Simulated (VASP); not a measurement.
TePb2S under changes of volume

One of the cells (29.320 Å³/atom); the others are scaled copies at fixed shape and fractional positions:

```
Pb Te S
1.0
     2.18054    1.25893    7.12048
    -2.18054    1.25893    7.12048
     0.00000   -2.51787    7.12048
Pb Te S
2 1 1
Direct
  0.25872 0.25872 0.25872
  0.74128 0.74128 0.74128
  0.50000 0.50000 0.50000
  0.00000 0.00000 0.00000
```

The cell comes from a database or a generator and needn't be the stable form of this composition.

- Program: VASP 6.6.1
- Functional: PBEsol
- Potentials or basis: VASP PAW PBE potentials, release 64 (Pb_d, Te, S)
- Cutoff: 520 eV
- k mesh: 6 × 6 × 6
- Occupations: gaussian, width 0.02 eV
- Spin: no spin polarisation

```tsv
volume (Å³/atom)	energy over the lowest point (meV/atom)	pressure (GPa)	gap on the mesh (eV)	largest force (eV/Å)
28.147	8.28	2.3	0.27	0.043
28.734	?	?	?	?
29.320	0.00	0.0	0.40	0.015
29.907	1.79	-1.0	0.46	0.003
30.493	6.98	-1.9	0.52	0.008
```

**Question.** What does the run at 28.734 Å³/atom give?

**Answer.** Energy over the lowest point 2.01 meV/atom; pressure 1.0 GPa; gap on the mesh 0.34 eV; largest force 0.028 eV/Å.

Worked out: A Birch-Murnaghan fit of order 2 (a polynomial in V^(-2/3)) to the other rows has its minimum at 29.33 Å³/atom with B0 = V·E''(V) = 52 GPa at fixed shape and positions, which overstates the stiffness. It gives 2.04 meV/atom at 28.734 Å³/atom, against the run's 2.01, and -dE/dV = 1.1 GPa, against 1.0. A straight line through the other rows of the gap, of slope 3.12 eV per unit of ln V, gives 0.34 eV, against the run's 0.34.

Energies are extrapolated to zero smearing.

Caveats: the PAW data sets were made with another functional, which shifts forces and pressure a little; spin-orbit coupling is left out, which as a rule narrows the gap of such compounds by several tenths of an eV.

A mesh can miss the band edges.

Timing: 5 timed runs behind this (PBEsol equation of state; inputs of 4 atoms) took 82 s to 1.8 min of wall time each (median 83 s), on 2 MPI ranks of AMD EPYC 9R45 (Zen 5). Launch command: `mpirun -np 2 vasp_std > vasp.out`. The hosts were shared with other jobs.
